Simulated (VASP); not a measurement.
# AlInSb2 (P1) in VASP: single point with LDA

Aim: the single point of AlInSb2 with LDA.

All numbers are computed with VASP 6.6.1; they aren't measurements. Logs are shortened: lines on timing, memory, paths and dates and some standing lists are left out, and cuts for length are marked.

### 1 The cell of the first run

The typed cell holds 4 atoms: a = 4.506 Å, b = 4.506 Å, c = 6.349 Å, α = 90.00°, β = 90.00°, γ = 90.00°.

### 2 Single point, LDA (atoms moved at random)

The input, INCAR:

```
SYSTEM = AlInSb2
PREC = Accurate ; ENCUT = 500
EDIFF = 1E-6 ; ISMEAR = 0
SIGMA = 0.03 ; LREAL = .False.
LASPH = .True. ; NELM = 120
ALGO = Normal ; ISIF = 2
LWAVE = .False. ; LCHARG = .False.
NBANDS = 21 ; GGA_COMPAT = .False.
```

The input, KPOINTS:

```
regular mesh
0
Gamma
  4 4 2
  0 0 0
```

The input, POSCAR:

```
AlInSb2
1.0
    4.5061655400      0.0000000000      0.0000000000
    0.0000000000      4.5061655400      0.0000000000
    0.0000000000      0.0000000000      6.3488229900
Al In Sb
1 1 2
Direct
   -0.0697851913     -0.0324216958     -0.0192137219
    0.5348420472      0.5115518793      0.5253989710
    0.0381297563      0.4889879502      0.2175256682
    0.4968133878      0.0318818663      0.7762890827
```

Potentials or basis: VASP PAW LDA potentials, release 64 (Al, In_d, Sb).

Started as:

```bash
$ cat potpaw_LDA.64/Al/POTCAR potpaw_LDA.64/In_d/POTCAR potpaw_LDA.64/Sb/POTCAR > POTCAR
$ mpirun -np 1 vasp_std > vasp.out
```

OUTCAR:

```text
SYSTEM = AlInSb2
   PREC = Accurate
   ENCUT = 500
   EDIFF = 1E-6
   ISMEAR = 0
   LREAL = .False.
   LASPH = .True.
   NELM = 120
   ISIF = 2

 ion  position               nearest neighbor table
   1  0.930  0.968  0.981-   4 2.36   3 2.67   3 2.83   4 2.88
   2  0.535  0.512  0.525-   4 2.69   4 2.84   3 2.97   3 3.00
   3  0.038  0.489  0.218-   1 2.67   1 2.83   2 2.97   2 3.00
   4  0.497  0.032  0.776-   1 2.36   2 2.69   2 2.84   1 2.88

  LATTYP: Found a simple tetragonal cell.
 ALAT       =     4.5061655400
 C/A-ratio  =     1.4089191650

  Lattice vectors:

 A1 = (   4.5061655400,   0.0000000000,   0.0000000000)
 A2 = (   0.0000000000,   4.5061655400,   0.0000000000)
 A3 = (   0.0000000000,   0.0000000000,   6.3488229900)

Analysis of symmetry for initial positions (statically):
=====================================================================
 Subroutine PRICEL returns:
 Original cell was already a primitive cell.

 Routine SETGRP: Setting up the symmetry group for a
 simple tetragonal supercell.

 Subroutine GETGRP returns: Found  1 space group operations
 (whereof  1 operations were pure point group operations)
 out of a pool of 16 trial point group operations.

The static configuration has the point symmetry C_1 .

Analysis of symmetry for dynamics (positions and initial velocities):
=====================================================================
 Subroutine PRICEL returns:
 Original cell was already a primitive cell.

 Routine SETGRP: Setting up the symmetry group for a
 simple tetragonal supercell.

 Subroutine GETGRP returns: Found  1 space group operations
 (whereof  1 operations were pure point group operations)
 out of a pool of 16 trial point group operations.

The dynamic configuration has the point symmetry C_1 .

 Subroutine INISYM returns: Found  1 space group operations
 (whereof  1 operations are pure point group operations),
 and found     1 'primitive' translations

----------------------------------------------------------------------------------------

                                     Primitive cell

  volume of cell :     128.9162

  direct lattice vectors                    reciprocal lattice vectors
     4.506165540  0.000000000  0.000000000     0.221918168  0.000000000  0.000000000
     0.000000000  4.506165540  0.000000000     0.000000000  0.221918168  0.000000000
     0.000000000  0.000000000  6.348822990     0.000000000  0.000000000  0.157509510

  length of vectors
     4.506165540  4.506165540  6.348822990     0.221918168  0.221918168  0.157509510

[... 81 lines left out ...]
   EDIFFG = 0.1E-04   stopping-criterion for IOM
   NSW    =      0    number of steps for IOM
   IBRION =     -1    ionic relax: 0-MD 1-quasi-New 2-CG
   NFREE  =      0    steps in history (QN), initial steepest desc. (CG)
   ISIF   =      2    stress and relaxation
   ISYM   =      2    0-nonsym 1-usesym 2-fastsym
   POTIM  = 0.5000    time-step for ionic-motion
   TEBEG  =    0.0;   TEEND  =   0.0 temperature during run
   PSTRESS=    0.0 pullay stress
   NELECT =      26.0000    total number of electrons
   NUPDOWN=      -1.0000    fix difference up-down
   EMIN   =  10.00;   EMAX   =-10.00  energy-range for DOS
   EFERMI =   0.00;   METHOD = LEGACY
   ISMEAR =     0;   SIGMA  =   0.03  broadening in eV -4-tet -1-fermi 0-gaus
   EFERMI_NEDOS =   21; number of points for ismear=-14 and -15
   IALGO  =     38    algorithm
   IMIX   =      4    mixing-type and parameters
     AMIX     =   0.40;   BMIX     =  1.00
     AMIX_MAG =   1.60;   BMIX_MAG =  1.00
  volume/ion in A,a.u.               =      32.23       217.49
  Fermi-wavevector in a.u.,A,eV,Ry     =   0.960056  1.814244 12.540604  0.921708
  Thomas-Fermi vector in A             =   2.089307
   LORBIT       =      0    0 simple, 1 ext, 2 COOP (PROOUT), +10 PAW based schemes
   GGA     = CA    functional components
   LHFCALC =     F    Hartree Fock is set to
   AEXX    =    0.0000 exact exchange contribution
   IVDW    =     0    specifies the selected vdW correction
   LEPSILON=     F    determine dielectric tensor
   LRPA    =     F    only Hartree local field effects (RPA)
 non-spin polarized calculation
 Gauss-broadening in eV      SIGMA  =   0.03
  energy-cutoff  :      500.00
  volume of cell :      128.92
 maximum number of plane-waves:      3320
 NGX is ok and might be reduce to    36
   NGX = 17   NGY = 17   NGZ = 23

 number of electron      25.9999994 magnetization

 Free energy of the ion-electron system (eV)
  ---------------------------------------------------
  ext. energy  EPLUGINS =         0.00000000
  ---------------------------------------------------
  free energy    TOTEN  =       -16.56511495 eV

  energy without entropy =      -16.56387620  energy(sigma->0) =      -16.56449557

 E-fermi :   4.8050     XC(G=0):  -8.8589

 val. band max:        4.7991658587   @ k =   0.0000   0.0000   0.0000
 cond. band min:       4.8209838989   @ k =   0.5000   0.5000   0.0000
 fundamental gap:      0.0218180402
 Fermi energy:         4.8049777440

 k-point     1 :       0.0000    0.0000    0.0000
  band No.  band energies     occupation
      1      -9.9525      2.00000
      2      -9.8862      2.00000
      3      -9.8430      2.00000
      4      -9.8198      2.00000
      5      -9.8133      2.00000
      6      -6.2293      2.00000
[... 469 lines left out ...]
     20       9.3386      0.00000
     21       9.8017      0.00000

------------------------ aborting loop because EDIFF is reached ----------------------------------------

  FORCE on cell =-STRESS in cart. coord.  units (eV):
  Direction    XX          YY          ZZ          XY          YZ          ZX
  --------------------------------------------------------------------------------------
  -------------------------------------------------------------------------------------
  Total        0.8486839     -0.5907042     -0.9705973     -0.6550737     -1.7445304      3.0412520
  in kB       10.5474882     -7.3413029    -12.0626346     -8.1412905    -21.6811155     37.7968390
  external PRESSURE =      -2.9521498 kB  Pullay stress =       0.0000000 kB

 VOLUME and BASIS-vectors are now :
 -----------------------------------------------------------------------------
  energy-cutoff  :      500.00
  volume of cell :      128.92
      direct lattice vectors                 reciprocal lattice vectors
     4.506165540  0.000000000  0.000000000     0.221918168  0.000000000  0.000000000
     0.000000000  4.506165540  0.000000000     0.000000000  0.221918168  0.000000000
     0.000000000  0.000000000  6.348822990     0.000000000  0.000000000  0.157509510

 POSITION                                       TOTAL-FORCE (eV/Angst)
 -----------------------------------------------------------------------------------
      4.19170      4.36007      6.22684         2.992718      0.246271      2.003310
      2.41009      2.30514      3.33567         0.281549      0.659267     -1.417245
      0.17182      2.20346      1.38103        -0.453670     -0.372149      0.553113
      2.23872      0.14366      4.92852        -2.820597     -0.533389     -1.139178
 -----------------------------------------------------------------------------------
    total drift:                               -0.000177      0.000424     -0.000513

  FREE ENERGIE OF THE ION-ELECTRON SYSTEM (eV)
  ---------------------------------------------------
  free  energy   TOTEN  =       -16.5651149502 eV

  energy  without entropy=      -16.5638761955  energy(sigma->0) =      -16.56449557
```

OSZICAR:

```text
N       E                     dE             d eps       ncg     rms          rms(c)
DAV:   1     0.163708020870E+03    0.16371E+03   -0.99876E+03   840   0.107E+03
DAV:   2    -0.244704334146E+01   -0.16616E+03   -0.16107E+03   900   0.262E+02
DAV:   3    -0.164774966381E+02   -0.14030E+02   -0.13806E+02  1103   0.828E+01
DAV:   4    -0.169169305371E+02   -0.43943E+00   -0.43906E+00   993   0.165E+01
DAV:   5    -0.169368177041E+02   -0.19887E-01   -0.19886E-01  1268   0.355E+00    0.551E+00
DAV:   6    -0.166394156573E+02    0.29740E+00   -0.39091E-01  1179   0.670E+00    0.320E+00
DAV:   7    -0.165691221394E+02    0.70294E-01   -0.23341E-01   990   0.274E+00    0.773E-01
DAV:   8    -0.165650740522E+02    0.40481E-02   -0.23493E-02  1111   0.140E+00    0.610E-01
DAV:   9    -0.165650935462E+02   -0.19494E-04   -0.17062E-03  1017   0.342E-01    0.312E-01
DAV:  10    -0.165651053958E+02   -0.11850E-04   -0.32255E-04  1103   0.105E-01    0.668E-02
DAV:  11    -0.165651148537E+02   -0.94579E-05   -0.32824E-05  1088   0.420E-02    0.206E-02
DAV:  12    -0.165651149338E+02   -0.80006E-07   -0.17316E-05  1016   0.283E-02    0.104E-02
DAV:  13    -0.165651149502E+02   -0.16419E-07   -0.22168E-06   816   0.151E-02
   1 F= -.16565115E+02 E0= -.16564496E+02  d E =-.123875E-02
```

stdout:

```text
POSCAR found type information on POSCAR AlInSb
 POSCAR found :  3 types and       4 ions
 scaLAPACK will be used
 LDA part: xc-table for (Slater(with rela. corr.)+CA(PZ))
 , standard interpolation
 POSCAR, INCAR and KPOINTS ok, starting setup
 FFT: planning ... GRIDC
 FFT: planning ... GRID_SOFT
 FFT: planning ... GRID
 WAVECAR not read
 entering main loop
```

Wall time 22 s (1 thread of Intel Xeon 8481C, shared host); peak memory 0.23 GiB.

Results:

| Item | Value |
| --- | --- |
| Free energy | -16.5651 eV |
| Pressure | -0.3 GPa |
| Largest force | 3.610 eV/Å |
| Band gap on the k mesh | 0.02 eV (least direct gap 0.14 eV) |

Forces in eV/Å, atoms in the order of the input:
```
Al   2.993  0.246  2.003
In   0.282  0.659 -1.417
Sb  -0.454 -0.372  0.553
Sb  -2.821 -0.533 -1.139
```

Stress tensor (GPa, compression positive):
```
 1.05 -0.81  3.78
-0.81 -0.73 -2.17
 3.78 -2.17 -1.21
```

Levels at points of the mesh, in eV from the valence-band top:
| k point | band 10 | band 11 | band 12 | band 13 | band 14 | band 15 | band 16 | band 17 |
| --- | --- | --- | --- | --- | --- | --- | --- | --- |
| (0.00, 0.00, 0.00) | -2.50 | -0.95 | -0.27 | 0.00 | 0.14 | 0.82 | 1.29 | 2.77 |
| (0.50, 0.00, 0.00) | -3.14 | -2.66 | -1.49 | -1.15 | 1.71 | 1.91 | 3.26 | 3.77 |
| (0.00, 0.50, 0.00) | -3.25 | -2.82 | -1.74 | -0.61 | 1.07 | 2.49 | 3.66 | 3.93 |
| (0.50, 0.50, 0.00) | -2.70 | -2.39 | -2.18 | -2.07 | 0.02 | 0.49 | 1.27 | 1.87 |
| (0.00, 0.00, 0.50) | -2.22 | -2.00 | -1.32 | -0.93 | 0.73 | 1.42 | 2.05 | 2.89 |
| (0.50, 0.00, 0.50) | -1.53 | -1.40 | -0.98 | -0.80 | 0.03 | 0.72 | 3.02 | 3.18 |
| (0.00, 0.50, 0.50) | -2.10 | -1.24 | -0.98 | -0.44 | 0.13 | 0.63 | 2.71 | 2.88 |
| (0.50, 0.50, 0.50) | -3.37 | -3.06 | -2.91 | -2.68 | 3.00 | 3.21 | 3.50 | 3.67 |

Caveat: the k points lie up to 0.49 Å⁻¹ apart; the cell differs from its parent crystal (atoms moved at random); semilocal functionals underestimate gaps, and a narrow one can read as zero; spin-orbit coupling is left out, which moves the levels of the heavy elements; forces of over 1 eV/Å act on the atoms, so gaps and moduli don't describe the material at rest. A k mesh can miss the band edges.
